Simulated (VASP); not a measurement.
Ti3Sn: equation of state with PBEsol

The system is Ti3Sn.

```
Sn Ti
1.0
     0.00000    3.30520    3.30520
     3.30520    0.00000    3.30520
     3.30520    3.30520    0.00000
Sn Ti
1 3
Cartesian
  3.3052 3.3052 3.3052
  0.0000 0.0000 0.0000
  1.6526 1.6526 1.6526
  4.9578 4.9578 4.9578
```

Measurements of this composition are mostly on another form, of space group No. 194.

| Item | Value |
| --- | --- |
| Program | VASP 6.6.1 |
| Task | equation of state |
| Functional | PBEsol |
| Potentials or basis | VASP PAW PBE potentials, release 64 (Sn_d, Ti_sv) |
| Cutoff | 520 eV |
| k mesh | 7 × 7 × 7 |
| Occupations | fermi-dirac, width 0.05 eV |
| Spin | no spin polarisation |
| Ladder | free |
| Further INCAR settings | ALGO = Normal; EDIFF = 1e-07; NBANDS = 33 |

| Property | Result |
| --- | --- |
| Equilibrium volume | 17.25 Å³/atom |
| Bulk modulus | 125 GPa |
| Pressure derivative of the bulk modulus | 4.1 |

Energy against volume, from the lowest point:
| volume (Å³/atom) | energy (meV/atom) |
| --- | --- |
| 16.970 | 1.61 |
| 17.331 | 0.00 |
| 17.693 | 4.13 |
| 18.054 | 13.42 |
| 18.415 | 27.34 |
| 18.776 | 45.45 |
| 19.137 | 67.30 |

All runs of the series together: 4.5 min on 1 thread of Intel(R) Xeon(R) Platinum 8488C (Sapphire Rapids) (shared host).

Caveat: the PAW data sets were made with another functional, which shifts forces and pressure a little.
